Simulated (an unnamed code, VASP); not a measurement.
# TiZn3 (P6_3/mmc): VASP beside the unnamed code

Aim: how closely do two programs agree when they are given the same cell, functional and k mesh? The cell is taken from a series of runs on this material, whose earlier steps may have relaxed, scaled, displaced or heated it; both programs get it as it stands.

Main program and level: unnamed code; plane waves, with VASP 6.6.1 beside it; r2SCAN.

## (1) The starting structure

It takes space group P6_3/mmc (No. 194, hexagonal). The conventional cell has a = 5.571 Å, b = 5.571 Å, c = 4.302 Å, α = 90.00°, β = 90.00°, γ = 120.00°. Ti has 12 Zn at 2.70 to 2.79 Å nearest. Nearest to Zn lie 8 Zn at 2.67 to 2.82 Å and 4 Ti at 2.70 to 2.79 Å. Farther neighbours are not listed.

## (2) the unnamed code: relaxation of cell and atoms, r2SCAN

The unnamed code runs on its default PAW (the set named soft_2) files.

The relaxed volume is the usual yardstick between codes: in a stiff, nearly cubic crystal its relative difference is about their pressure difference at one cell divided by the bulk modulus.

Input file input.yaml:

```yaml
crystal:
  lattice:
    - [5.5714613, 0.0, 0.0]
    - [-2.7857306, 4.825027, 0.0]
    - [0.0, 0.0, 4.3019741]
  atoms:
    - { symbol: Ti, position: [0.66666667, 0.33333333, 0.25] }
    - { symbol: Ti, position: [0.33333333, 0.66666667, 0.75] }
    - { symbol: Zn, position: [0.32953465, 0.16476733, 0.75] }
    - { symbol: Zn, position: [0.83523268, 0.16476733, 0.75] }
    - { symbol: Zn, position: [0.83523268, 0.67046535, 0.75] }
    - { symbol: Zn, position: [0.67046535, 0.83523268, 0.25] }
    - { symbol: Zn, position: [0.16476733, 0.83523268, 0.25] }
    - { symbol: Zn, position: [0.16476733, 0.32953465, 0.25] }
basis:
  ecutwfc: 500
  xc_grid: 2
hamiltonian:
  xc: r2scan
kpoints:
  mp_grid: { grid: [8, 8, 9] }
scf:
  occupations: { method: fermi_dirac, width: 0.05 }
  max_iter: 150
output:
  forces: true
  stress: true
relax:
  f_tol: 0.01
  max_steps: 60
  cell: {}
checkpoint:
  write: "../r2scan.run"
  compress: false
  write_wavefunctions: false
  write_every: 100000
```

On the command line:

```bash
$ dft run input.yaml --threads 1 --pin off --max-ram 2355MiB --backend cpu --events-out ev --progress --plain --runs-dir out
```

Numbers of over 12 decimals in the logs are rounded to 6 here.

Output:

```text
Engine: dft, x86_64-unknown-linux-gnu
Pseudopotentials: kind: paw
Pseudopotential: Ti, paw, valence charge 12, recommended cutoff 500 eV (meta_gga), Ti.paw
Pseudopotential: Zn, paw, valence charge 12, recommended cutoff 500 eV (meta_gga), Zn.paw
Functional definition: r2SCAN
  parameter k0 = 0.174
  parameter k1 = 0.065
  parameter a1 = 4.9479
  exchange = r2scan_x(k0 = k0, k1 = k1, a1 = a1)
  correlation = r2scan_c
Crystal: 8 atoms, lattice volume = 115.648 Å³
Basis set: ecut = 500 eV, 2937 PW (Γ), exchange–correlation on 90×90×64 points (8 copies of the dense FFT grid, shifted against one another)
Bands: 58, of which v1, the nominal top of the filled ones, is band 48 counted from 1 (47 counted from 0)
Symmetry: 24 space group operations
Space group: P63/mmc (ITA 194), of the structure as read, at distance tolerance 4.9e-5 Å
k-points: 50 of 576
Non-local potential: Ti, projectors of the file, l = 0: 3, l = 1: 2, l = 2: 3, l = 3: 1
Non-local potential: Zn, projectors of the file, l = 0: 2, l = 1: 2, l = 2: 3, l = 3: 1
PAW form: soft (Blöchl's): semilocal exchange-correlation on the pseudo side does not see the compensation charge
PAW frozen core: Ti, regenerated for the run's functional (the file was generated under x = pbe(κ = 0.804, μ = 0.219515), c = pbe(β = 0.066725))
PAW frozen core: Zn, regenerated for the run's functional (the file was generated under x = pbe(κ = 0.804, μ = 0.219515), c = pbe(β = 0.066725))
PAW one-centre angular grid: Ti, 590 points (default); XC on 160 Gauss nodes
PAW one-centre angular grid: Zn, 590 points (default); XC on 261 of its mesh's 2673 points in the sphere
Initial density: superposition of atomic densities (neutral atoms: chi_scale 0, normalization atom), corrected by the library's trained network
Initial wavefunctions: pseudopotential atomic-orbital guess
Functional: x = r2scan, c = r2scan; τ floored in thin density (d = 2e-4 eV/Å³)
SCF iter   1: F=—  HF=-24964.681768 eV  |F-HF|=—  |Δ(HF+E_count)|=         —  Δρ=2.92e-2  dr2=1.11e0  dr2_τ=3.19e-2  ethr=1.77e-3  ⟨swp⟩=6.2  Hψ=12142  notcnv=0  defer=2
preconditioner: auto → Kerker (q_TF=auto, 2.645 Å⁻¹)  [metal: Δε(μ)=0.022 eV  Ē_g=9.199 eV  σ=0.050 eV  W_gap=0.11  n_scr=32 (ndim 8)  ℏωp=30.9 eV  f_vac=0.000  D(μ)=3.64/eV (n_scr^D=26)]
SCF iter   2: F=—  HF=-24964.586032 eV  |F-HF|=—  |Δ(HF+E_count)|=   9.57e-2  Δρ=6.09e-3  dr2=3.11e-2  dr2_τ=1.72e-2  ethr=1.15e-3  ⟨swp⟩=3.0  Hψ=6015  notcnv=0  defer=101
SCF iter   3: F=—  HF=-24964.569851 eV  |F-HF|=—  |Δ(HF+E_count)|=   1.62e-2  Δρ=4.58e-3  dr2=1.85e-2  dr2_τ=4.05e-4  ethr=3.24e-5  ⟨swp⟩=2.3  Hψ=5452  notcnv=0  defer=100
SCF iter   4: F=—  HF=-24964.568505 eV  |F-HF|=—  |Δ(HF+E_count)|=   1.35e-3  Δρ=1.35e-3  dr2=1.64e-3  dr2_τ=1.92e-4  ethr=1.92e-5  ⟨swp⟩=2.1  Hψ=5576  notcnv=0  defer=92
SCF iter   5: F=—  HF=-24964.568267 eV  |F-HF|=—  |Δ(HF+E_count)|=   2.38e-4  Δρ=6.99e-4  dr2=3.44e-4  dr2_τ=1.75e-5  ethr=1.71e-6  ⟨swp⟩=2.0  Hψ=4897  notcnv=0  defer=92
SCF iter   6: F=—  HF=-24964.568650 eV  |F-HF|=—  |Δ(HF+E_count)|=   3.83e-4  Δρ=2.39e-4  dr2=8.82e-5  dr2_τ=8.95e-7  ethr=3.59e-7  ⟨swp⟩=2.0  Hψ=4848  notcnv=0  defer=92
SCF iter   7: F=—  HF=-24964.568674 eV  |F-HF|=—  |Δ(HF+E_count)|=   2.47e-5  Δρ=3.98e-5  dr2=3.03e-6  dr2_τ=5.04e-8  ethr=9.19e-8  ⟨swp⟩=2.0  Hψ=4882  notcnv=0  defer=92
SCF iter   8: F=—  HF=-24964.568677 eV  |F-HF|=—  |Δ(HF+E_count)|=   2.04e-6  Δρ=2.05e-5  dr2=1.10e-6  dr2_τ=1.71e-8  ethr=3.16e-9  ⟨swp⟩=2.0  Hψ=5044  notcnv=0  defer=92
SCF iter   9: F=—  HF=-24964.568677 eV  |F-HF|=—  |Δ(HF+E_count)|=   5.99e-7  Δρ=7.65e-6  dr2=1.31e-7  dr2_τ=6.96e-10  ethr=1.14e-9  ⟨swp⟩=2.0  Hψ=4820  notcnv=0  defer=92
SCF iter  10: F=-24964.568677 eV  HF=-24964.568677 eV  |F-HF|=7.33e-9  |Δ(HF+E_count)|=   4.37e-8  Δρ=2.35e-6  dr2=1.08e-8  dr2_τ=3.38e-10  ethr=1.04e-10  ⟨swp⟩=4.2  Hψ=10401  notcnv=0
SCF 1 converged in 10 iterations: F = -24964.568677 eV  dr2 = 1.08e-8
  greatest PAW one-centre occupation: 1.001 electrons in one spin orbital (limit 2), on the Ti atom at site 1 (counted from 0), in its partial waves of l = 1
relax step   1: F+E_penalty+E_count = -24964.56867714 eV  Δ(F+E_penalty+E_count) = +0.000e0 eV  max|allowed force component| = 3.506e-2 eV/Å  Δτ_max = 0.0000 Å  P = -0.323 GPa  Ω = 115.648 Å³  (10 SCF iters, dr2 threshold 1.00e-7 eV, accepted)
[...]
relax step   2: F+E_penalty+E_count = -24964.56955905 eV  Δ(F+E_penalty+E_count) = -8.819e-4 eV  max|allowed force component| = 1.538e-2 eV/Å  Δτ_max = 0.0026 Å  P = -0.038 GPa  Ω = 115.350 Å³  energy of the carried Pulay correction = +1.154e-4 eV  (6 SCF iters, dr2 threshold 4.62e-7 eV, accepted)
[...]
relax step   3: F+E_penalty+E_count = -24964.56972164 eV  Δ(F+E_penalty+E_count) = -1.626e-4 eV  max|allowed force component| = 4.405e-4 eV/Å  Δτ_max = 0.0021 Å  P = +0.007 GPa  Ω = 115.301 Å³  energy of the carried Pulay correction = +1.344e-4 eV  (5 SCF iters, dr2 threshold 4.21e-8 eV, accepted)
[...]
relax step   4: F+E_penalty+E_count = -24964.56959097 eV  Δ(F+E_penalty+E_count) = +1.307e-4 eV  max|allowed force component| = 4.289e-4 eV/Å  Δτ_max = 0.0000 Å  P = +0.006 GPa  Ω = 115.301 Å³  stress off target by 8.27e-3 GPa  SCF on the basis re-selected at this cell (its energy is not comparable with the rows above)  (6 SCF iters)
basis re-selected at this cell: Δ(F+E_penalty+E_count) = +1.307e-4 eV, ΔP = -0.002 GPa vs the last step (what re-selecting the basis moved, of the pressure what is left beyond the Pulay correction that the steps carried, after the strain that the cell walked since its last selection, with what the two solves' SCF thresholds leave and, on support functions, any second-order correction that the steps lacked; it is no m [...]
SCF converged after 6 iterations
Free energy (F): -24964.569591 eV
Harris-Foulkes:  -24964.569591 eV  (|F-HF|=2.91e-11)
Internal energy: -24964.538171 eV  (E = F + TS)
E sigma→0 (E₀):  -24964.553881 eV
Entropy (-TS):   -0.031420 eV (-3.928 meV/atom)
Fermi energy:    12.694874 eV
--- Per-component energies (eV) ---
  E_band       = 43.792731
  E_kinetic    = 1332.841298
  E_local      = -10408.067972  (includes V_loc(G=0)·N_el)
  E_nonlocal   = 3687.036112
  E_hartree    = 4379.829975
  E_xc         = -939.310668
  E_vxc        = -603.230645  (∫ρ·V_xc dr)
  E_paw        = -13178.681073  (= ΣΔE_a)
  E_vpaw       = -2762.738267  (= ΣTr[D̂ρ^β])
  E_aug_tail   = -0.000063  (compensation charges beyond the density's cutoff)
  E_vtau       = 38.292823  (kinetic-family band-sum trace: ∫τ·v_τ [+ j·A + Jᵃ·Aᵃ] dr)
  E_ewald      = -9836.583152
  E_core_change = -1.602627  (= ΣΔE_core)
  E_smearing   = -0.031420  (= −TS)
  E_closure    = 0.000000  (closes the sum)
  Σ components = -24964.569591   (vs F -24964.569591, Δ=0.00e0)
--- Forces (eV/Å), atoms counted from 1 ---
  atom   1  Ti     0.00000000     0.00000000     0.00000000
  atom   2  Ti    -0.00000000     0.00000000    -0.00000000
  atom   3  Zn    -0.00037142    -0.00021444     0.00000000
  atom   4  Zn     0.00037142    -0.00021444     0.00000000
  atom   5  Zn     0.00000000     0.00042888    -0.00000000
  atom   6  Zn     0.00037142     0.00021444    -0.00000000
  atom   7  Zn    -0.00037142     0.00021444    -0.00000000
  atom   8  Zn    -0.00000000    -0.00042888     0.00000000
  max |Σ_I F_I| component: 5.75e-18 eV/Å
--- Stress (GPa, compression-positive) ---
        0.008266      -0.000000       0.000000
       -0.000000       0.008266      -0.000000
        0.000000      -0.000000       0.000550
  P = ⅓ Tr σ = 0.0057 GPa (0.057 kbar)
--- Relaxed structure (3 steps of the walk, 3 accepted, 1 SCFs on fresh bases) ---
  F+E_penalty+E_count = -24964.56959097 eV   max|allowed force component| = 4.289e-4 eV/Å   (the final SCF, on the basis selected at the relaxed cell)
  cell:  # Å, volume = 115.3009 Å³
    - [5.569024, -2.8854885806049806e-8, 0.0]
    - [-2.784512, 4.822916, 0.0]
    - [0.0, 0.0, 4.292830]
  atoms:
    - { symbol: Ti, position: [0.666667, 0.333333, 0.25] }
    - { symbol: Ti, position: [0.333333, 0.666667, 0.75] }
    - { symbol: Zn, position: [0.328568, 0.164284, 0.75] }
    - { symbol: Zn, position: [0.835716, 0.164284, 0.75] }
    - { symbol: Zn, position: [0.835716, 0.671432, 0.75] }
    - { symbol: Zn, position: [0.671432, 0.835716, 0.25] }
    - { symbol: Zn, position: [0.164284, 0.835716, 0.25] }
    - { symbol: Zn, position: [0.164284, 0.328568, 0.25] }
```

Wall time 80 s (1 thread of Intel Xeon 6975P-C (Granite Rapids), shared host).

In the SCF lines HF is the Harris–Foulkes energy and dr2 the Hartree energy of the density residual, in eV; the loop may stop once dr2 is under the threshold and the program's other checks hold. Hψ counts applications of the Hamiltonian.

[end of part 1 of 2]

[Lines on the potential files, build, host, timing and source positions are cut from VASP's logs without a mark.]

[Logs are printed without paths, hosts, clocks, repeated set-up lines and the standing remarks that a program may print on its own settings, such as how far it seeks lower states.]

[Hosts, paths, dates, database ids (printed as entryN), source tags and the programs' standing remarks are cut or masked in the printed files.]

[VASP runs that did not converge can be left out without a line of their own.]
